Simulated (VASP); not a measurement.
Nb4GaSe8:

```
CELL_PARAMETERS angstrom
0.00000 5.21000 5.21000
5.21000 0.00000 5.21000
5.21000 5.21000 0.00000
ATOMIC_POSITIONS crystal
Nb 0.39690 0.39690 0.39690
Nb 0.80930 0.39690 0.39690
Nb 0.39690 0.39690 0.80930
Nb 0.39690 0.80930 0.39690
Ga 0.00000 0.00000 0.00000
Se 0.63570 0.63570 0.63570
Se 0.09290 0.63570 0.63570
Se 0.63570 0.63570 0.09290
Se 0.63570 0.09290 0.63570
Se 0.13440 0.13440 0.13440
Se 0.59680 0.13440 0.13440
Se 0.13440 0.13440 0.59680
Se 0.13440 0.59680 0.13440
```

- Program: VASP 6.6.1
- Task: relaxation of cell and atoms
- Functional: PBEsol
- Potentials or basis: VASP PAW PBE potentials, release 64 (Nb_sv, Ga_d, Se)
- Cutoff: 600 eV
- k mesh: 6 × 6 × 6
- Occupations: methfessel-paxton, width 0.1 eV
- Spin: no spin polarisation

At the start: pressure -1.6 GPa; volume 21.76 Å³/atom.

Question: Where does the relaxation end?

Answer: Over 6 steps the energy falls by 2.2 meV/atom and the volume is 21.41 Å³/atom (-1.6 %); space group F-43m (No. 216, to 0.05 Å).

Step by step:
| step | energy change (eV) | largest force (eV/Å) | pressure (GPa) | volume (Å³) |
| --- | --- | --- | --- | --- |
| 1 | 0.0000 | 0.2310 | -1.60 | 282.84 |
| 2 | 0.0187 | 0.5275 | 2.36 | 274.02 |
| 3 | -0.0235 | 0.1551 | 0.02 | 279.02 |
| 4 | -0.0282 | 0.0571 | 0.01 | 278.59 |
| 5 | -0.0288 | 0.0560 | 0.01 | 278.37 |
| 6 | -0.0292 | 0.0066 | 0.00 | 278.39 |

Final structure:
```yaml
crystal:
  lattice:
    - [0.00000, 5.18254, 5.18254]
    - [5.18254, 0.00000, 5.18254]
    - [5.18254, 5.18254, 0.00000]
  atoms:
    - { symbol: Nb, position: [0.39698, 0.39698, 0.39698] }
    - { symbol: Nb, position: [0.80907, 0.39698, 0.39698] }
    - { symbol: Nb, position: [0.39698, 0.39698, 0.80907] }
    - { symbol: Nb, position: [0.39698, 0.80907, 0.39698] }
    - { symbol: Ga, position: [0.00000, 0.00000, 0.00000] }
    - { symbol: Se, position: [0.63596, 0.63596, 0.63596] }
    - { symbol: Se, position: [0.09212, 0.63596, 0.63596] }
    - { symbol: Se, position: [0.63596, 0.63596, 0.09212] }
    - { symbol: Se, position: [0.63596, 0.09212, 0.63596] }
    - { symbol: Se, position: [0.13534, 0.13534, 0.13534] }
    - { symbol: Se, position: [0.59399, 0.13534, 0.13534] }
    - { symbol: Se, position: [0.13534, 0.13534, 0.59399] }
    - { symbol: Se, position: [0.13534, 0.59399, 0.13534] }
```

Caveat: the PAW data sets were made with another functional, which shifts forces and pressure a little.

Timing: the PBEsol cell relaxation behind this (13 atoms in its input) took 7.5 min of wall time on 4 MPI ranks of AMD EPYC 9R45 (Zen 5). Command: `mpirun -np 4 vasp_std > vasp.out`. The host was shared with other jobs.
